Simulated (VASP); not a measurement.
A run of VASP 6.6.1 is set up as follows.

INCAR

```
PREC     = Accurate       # precision mode
ENCUT    = 520            # plane-wave cutoff, eV
EDIFF    = 1E-7           # SCF threshold, eV
ISMEAR   = -1             # smearing method
SIGMA    = 0.05           # smearing width, eV
LREAL    = False          # projectors in reciprocal space
LASPH    = True           # aspherical terms in the spheres
NELM     = 80             # most SCF steps
ALGO     = Normal         # electronic algorithm
ISIF     = 2              # what is computed and relaxed
LWAVE    = False          # write WAVECAR
LCHARG   = True           # write CHGCAR
LDIPOL   = True         
IDIPOL   = 3            
DIPOL    = 0.5 0.5 0.500
GGA      = PE             # functional
LELF     = True           # ELF
LVHAR    = True         
LVACPOTAV= True         
NBANDS   = 60             # bands
```

KPOINTS

```
regular mesh
0
Gamma
  7 4 1
```

Contents of POSCAR:

```
TiTeSe
1.0
    3.6851279116      0.0000000000      0.0000000000
    0.0000000000      6.6347506049      0.0000000000
    0.0000000000      0.0000000000     26.7018527334
Te Ti Se
4 4 4
Direct
    0.0000000050      0.7483320600      0.2808793860
    0.5000000050      0.7483320600      0.4003997211
    0.0000000050      0.7483320600      0.5199200563
    0.5000000050      0.7483320600      0.6394403914
    0.5000000000      0.0212846100      0.3207194973
    0.0000000000      0.0212846100      0.4402398324
    0.5000000000      0.0212846100      0.5597601676
    0.0000000000      0.0212846100      0.6792805027
    0.9999999950      0.2303823200      0.3605596086
    0.4999999950      0.2303823200      0.4800799437
    0.9999999950      0.2303823200      0.5996002789
    0.4999999950      0.2303823200      0.7191206140
```

Potentials or basis: VASP PAW PBE potentials, release 64 (Te, Ti_sv, Se).

The run is started by

```bash
$ cat potpaw_PBE.64/Te/POTCAR potpaw_PBE.64/Ti_sv/POTCAR potpaw_PBE.64/Se/POTCAR > POTCAR
$ mpirun -np 1 vasp_std > vasp.out
```

Problem. Predict the work function of the lower face.

Solution. 4.82 eV.

Problem. Estimate the band gap on the k mesh.

Solution. None (metal or under the smearing width).

Problem. What does it give for the largest force?

Solution. 1.592 eV/Å.

Forces in eV/Å, atoms in the order of the input:
```
Te   0.000  0.847 -0.130
Te   0.000  0.131 -0.204
Te   0.000 -0.198 -0.074
Te   0.000 -0.450  0.372
Ti   0.000 -1.316  0.592
Ti   0.000 -0.051  0.189
Ti   0.000  0.021 -0.295
Ti   0.000  1.579 -0.201
Se   0.000  0.273 -0.409
Se   0.000  0.198  0.133
Se   0.000  0.007  0.349
Se   0.000 -1.041 -0.322
```

The run has no spin-orbit coupling, so splittings on Te are missing.

The PBE single point behind this (12 atoms in its input) needed 30 min (wall time) on one MPI rank of Intel Xeon 6975P-C (Granite Rapids). The host was shared, so the time is rough.
